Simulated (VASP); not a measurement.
# SbPbBrO2 (I4mm) in VASP: settings compared, part 2 of 2

VASP 6.6.1. Earlier steps stand in the parts before.

## 3. Single point, PBEsol

The input, INCAR:

```
SYSTEM = SbPbBrO2
ALGO = Normal
EDIFF = 1E-6
ENCUT = 600
GGA = PS
GGA_COMPAT = .FALSE.
ISIF = 2
ISMEAR = 1
LASPH = .TRUE.
LCHARG = .TRUE.
LELF = .TRUE.
LREAL = .FALSE.
LVHAR = .TRUE.
LWAVE = .FALSE.
NBANDS = 32
NELM = 120
PREC = Accurate
SIGMA = 0.5
```

The input, KPOINTS:

```
k-points
0
G
  6 6 6
  0 0 0
```

The input, POSCAR:

```
SbPbBrO2
1.0
   -1.9338228700      1.9338228700      6.4696611996
    1.9338228700     -1.9338228700      6.4696611996
    1.9338228700      1.9338228700     -6.4696611996
Sb Pb Br O
1 1 1 2
Direct
    0.3274989630      0.3274989630      0.0000000000
    0.6383690529      0.6383690529      0.0000000000
    1.0009165365      1.0009165365      0.0000000000
    0.7545082238      0.2545082238      0.5000000000
    0.2545082238      0.7545082238      0.5000000000
```

Potentials or basis: VASP PAW PBE potentials, release 64 (Sb_d_GW, Pb_d, Br, O).

Run with:

```sh
$ cat potpaw_PBE.64/Sb_d_GW/POTCAR potpaw_PBE.64/Pb_d/POTCAR potpaw_PBE.64/Br/POTCAR potpaw_PBE.64/O/POTCAR > POTCAR
$ mpirun -np 1 vasp_std > vasp.out
```

OUTCAR:

```text
SYSTEM = SbPbBrO2
   EDIFF = 1E-6
   ENCUT = 600
   GGA = PS
   ISIF = 2
   ISMEAR = 1
   LASPH = .TRUE.
   LREAL = .FALSE.
   NELM = 120
   PREC = Accurate

 ion  position               nearest neighbor table
   1  0.327  0.327  0.000-   4 2.15   5 2.15   5 2.15   4 2.15   2 3.67   2 3.67   2 3.67   2 3.67

   2  0.638  0.638  0.000-   5 2.45   4 2.45   4 2.45   5 2.45   3 3.26   3 3.26   3 3.26   3 3.26
                             1 3.67   1 3.67   1 3.67   1 3.67
   3  0.001  0.001  0.000-   2 3.26   2 3.26   2 3.26   2 3.26
   4  0.755  0.255  0.500-   1 2.15   1 2.15   2 2.45   2 2.45
   5  0.255  0.755  0.500-   1 2.15   1 2.15   2 2.45   2 2.45

  LATTYP: Found a body centered tetragonal cell.
[... 1043 lines left out ...]
  -------------------------------------------------------------------------------------
  Total        0.0673019      0.0673019     -0.2308530      0.0000000     -0.0000000      0.0000000
  in kB        1.1141996      1.1141996     -3.8218288      0.0000000     -0.0000000      0.0000000
  external PRESSURE =      -0.5311432 kB  Pullay stress =       0.0000000 kB

 VOLUME and BASIS-vectors are now :
 -----------------------------------------------------------------------------
  energy-cutoff  :      600.00
  volume of cell :       96.78
      direct lattice vectors                 reciprocal lattice vectors
    -1.933822870  1.933822870  6.469661200     0.000000000  0.258555221  0.077283800
     1.933822870 -1.933822870  6.469661200     0.258555221  0.000000000  0.077283800
     1.933822870  1.933822870 -6.469661200     0.258555221  0.258555221  0.000000000

 POSITION                                       TOTAL-FORCE (eV/Angst)
 -----------------------------------------------------------------------------------
      0.00000      0.00000      4.23761        -0.000000     -0.000000      0.225708
      0.00000      0.00000      8.26006         0.000000      0.000000     -0.054848
      0.00000      0.00000      0.01186         0.000000      0.000000     -0.012629
     -0.00000      1.93382      3.29316        -0.000000      0.000000     -0.079115
      1.93382     -0.00000      3.29316         0.000000     -0.000000     -0.079115
 -----------------------------------------------------------------------------------
    total drift:                               -0.000000     -0.000000      0.002762

  FREE ENERGIE OF THE ION-ELECTRON SYSTEM (eV)
  ---------------------------------------------------
  free  energy   TOTEN  =       -26.8270839262 eV

  energy  without entropy=      -26.8555525693  energy(sigma->0) =      -26.83657347
```

OSZICAR:

```text
N       E                     dE             d eps       ncg     rms          rms(c)
DAV:   1     0.516493046071E+03    0.51649E+03   -0.21619E+04  2864   0.127E+04
DAV:   2     0.471140333413E+02   -0.46938E+03   -0.44090E+03  3032   0.193E+03
DAV:   3    -0.262746593711E+02   -0.73389E+02   -0.71147E+02  3240   0.271E+02
DAV:   4    -0.301962693126E+02   -0.39216E+01   -0.38962E+01  2968   0.499E+01
DAV:   5    -0.303206954328E+02   -0.12443E+00   -0.12432E+00  2368   0.846E+00    0.132E+01
DAV:   6    -0.270066051774E+02    0.33141E+01   -0.11981E+01  3544   0.844E+01    0.689E+00
DAV:   7    -0.268493115257E+02    0.15729E+00   -0.14580E+00  2952   0.130E+01    0.495E+00
DAV:   8    -0.268455495496E+02    0.37620E-02   -0.54216E-01  3032   0.614E+00    0.106E+00
DAV:   9    -0.268263097937E+02    0.19240E-01   -0.54492E-02  3552   0.348E+00    0.301E-01
DAV:  10    -0.268270869516E+02   -0.77716E-03   -0.11648E-02  3040   0.156E+00    0.752E-02
DAV:  11    -0.268270699301E+02    0.17022E-04   -0.38294E-04  3312   0.347E-01    0.450E-02
DAV:  12    -0.268270847023E+02   -0.14772E-04   -0.54062E-05  3184   0.964E-02    0.634E-03
DAV:  13    -0.268270839262E+02    0.77617E-06   -0.28245E-06  1984   0.243E-02
   1 F= -.26827084E+02 E0= -.26836573E+02  d E =0.284686E-01
```

stdout:

```text
POSCAR found type information on POSCAR SbPbBrO
 POSCAR found :  4 types and       5 ions
 scaLAPACK will be used
 -----------------------------------------------------------------------------
|                                                                             |
|                                                                             |
|     You enforced a specific xc type in the INCAR file but a different       |
|     I HOPE YOU KNOW WHAT YOU ARE DOING!                                     |
|                                                                             |
 -----------------------------------------------------------------------------

 LDA part: xc-table for (Slater+PW92), standard interpolation
 POSCAR, INCAR and KPOINTS ok, starting setup
 FFT: planning ... GRIDC
 FFT: planning ... GRID_SOFT
 FFT: planning ... GRID
 WAVECAR not read
 entering main loop
```

It took 3.5 min on 1 thread of Intel Xeon Platinum 8488C (Sapphire Rapids), shared host; peak memory 0.54 GiB.

What came out:

* Free energy: -26.8271 eV
* Pressure: -0.1 GPa
* Largest force: 0.226 eV/Å
* Band gap on the k mesh: 1.42 eV (least direct gap 2.35 eV)

Forces on the atoms (eV/Å):
```
Sb   0.000  0.000  0.226
Pb   0.000  0.000 -0.055
Br   0.000  0.000 -0.013
O    0.000  0.000 -0.079
O    0.000  0.000 -0.079
```

Stress tensor (GPa, compression positive):
```
 0.11  0.00  0.00
 0.00  0.11  0.00
 0.00  0.00 -0.38
```

Levels at points of the mesh, in eV from the valence-band top:
| k point | band 21 | band 22 | band 23 | band 24 | band 25 | band 26 | band 27 | band 28 |
| --- | --- | --- | --- | --- | --- | --- | --- | --- |
| (0.00, 0.00, 0.00) | -1.94 | -1.44 | -1.44 | -0.66 | 1.78 | 4.14 | 5.33 | 5.33 |
| (0.50, 0.00, 0.00) | -1.93 | -1.23 | -1.07 | -0.08 | 3.17 | 4.37 | 5.16 | 5.32 |
| (0.50, 0.50, 0.00) | -2.34 | -1.95 | -1.59 | -0.85 | 2.09 | 3.87 | 4.44 | 4.81 |
| (0.50, 0.50, 0.50) | -1.37 | -1.31 | -1.31 | -1.01 | 1.42 | 4.34 | 4.46 | 4.46 |

Caveat: the PAW data sets were made with another functional, which shifts forces and pressure a little; spin-orbit coupling is left out, which moves the levels of the heavy elements. A k mesh can miss the band edges.

## 4. Single point, r2SCAN

POSCAR is that of step 3.

The input, INCAR.step1:

```
SYSTEM = SbPbBrO2
PREC = Accurate ; ENCUT = 660
ISMEAR = 0 ; SIGMA = 0.01
LREAL = .False. ; LASPH = .True.
NELM = 120 ; NBANDS = 32
GGA = PE ; ALGO = Normal
EDIFF = 1E-5 ; LWAVE = .True.
LCHARG = .False. ; GGA_COMPAT = .False.
```

The input, INCAR.step2:

```
SYSTEM = SbPbBrO2
PREC = Accurate ; ENCUT = 660
EDIFF = 1E-6 ; ISMEAR = 0
SIGMA = 0.01 ; LREAL = .False.
LASPH = .True. ; NELM = 120
ALGO = Normal ; ISIF = 2
LWAVE = .False. ; LCHARG = .False.
METAGGA = R2SCAN ; LMIXTAU = .True.
NBANDS = 32 ; ISTART = 1
GGA_COMPAT = .False.
```

The input, KPOINTS:

```
regular mesh
0
Gamma
  6 6 6
  0 0 0
```

Run with:

```sh
$ cat potpaw_PBE.64/Sb_d_GW/POTCAR potpaw_PBE.64/Pb_d/POTCAR potpaw_PBE.64/Br/POTCAR potpaw_PBE.64/O/POTCAR > POTCAR
$ cp INCAR.step1 INCAR
$ mpirun -np 1 vasp_std > vasp.out
$ cp INCAR.step2 INCAR
$ mpirun -np 1 vasp_std > vasp.out
```

It took 26 min on 1 thread of Intel Xeon Platinum 8175M at 2.50GHz (Skylake/Cascade Lake), shared host; peak memory 0.69 GiB.

Results (log left out):

```
Free energy            : -113.7067 eV
Pressure               : 1.4 GPa
Largest force          : 0.065 eV/Å
Band gap on the k mesh : 1.85 eV (least direct gap 2.67 eV)
```

Forces in eV/Å, atoms in the order of the input:
```
Sb   0.000  0.000  0.039
Pb   0.000  0.000 -0.065
Br   0.000  0.000  0.004
O    0.000  0.000  0.011
O    0.000  0.000  0.011
```

Levels at points of the mesh, in eV from the valence-band top:
| k point | band 21 | band 22 | band 23 | band 24 | band 25 | band 26 | band 27 | band 28 |
| --- | --- | --- | --- | --- | --- | --- | --- | --- |
| (0.00, 0.00, 0.00) | -2.08 | -1.54 | -1.54 | -0.53 | 2.14 | 4.67 | 5.85 | 5.85 |
| (0.50, 0.00, 0.00) | -2.04 | -1.28 | -1.17 | -0.10 | 3.68 | 4.88 | 5.67 | 5.83 |
| (0.50, 0.50, 0.00) | -2.44 | -2.09 | -1.68 | -1.01 | 2.56 | 4.35 | 4.92 | 5.42 |
| (0.50, 0.50, 0.50) | -1.41 | -1.41 | -1.33 | -1.01 | 1.85 | 4.89 | 4.96 | 4.96 |

Caveat: the PAW data sets were made with another functional, which shifts forces and pressure a little; spin-orbit coupling is left out, which moves the levels of the heavy elements. A k mesh can miss the band edges.

## 5. Summary

| level | cutoff (eV) | smearing | gap on the mesh (eV) | pressure (GPa) | largest force (eV/Å) |
| --- | --- | --- | --- | --- | --- |
| PBEsol | 600 | gaussian 0.01 eV | 1.42 | 0.0 | 0.23 |
| PBEsol | 600 | methfessel-paxton 0.5 eV | 1.42 | -0.1 | 0.23 |
| r2SCAN | 660 | gaussian 0.01 eV | 1.85 | 1.4 | 0.06 |

Alike in all rows: task single point; potentials or basis VASP PAW PBE potentials, release 64 (Sb_d_GW, Pb_d, Br, O); no spin polarisation; cell as given; k mesh 6 × 6 × 6.

On the cell as given the gap runs from 1.42 eV (PBEsol) to 1.85 eV (r2SCAN). The pressure there spans -0.1 GPa (PBEsol) to 1.4 GPa (r2SCAN); a positive pressure means that this level wants a larger cell, a negative one a smaller.

Caveats: the PAW data sets were made with another functional, which shifts forces and pressure a little; spin-orbit coupling is left out, which moves the levels of the heavy elements.

Total energies depend on the potentials used, so only differences within one code and one set of settings carry meaning.
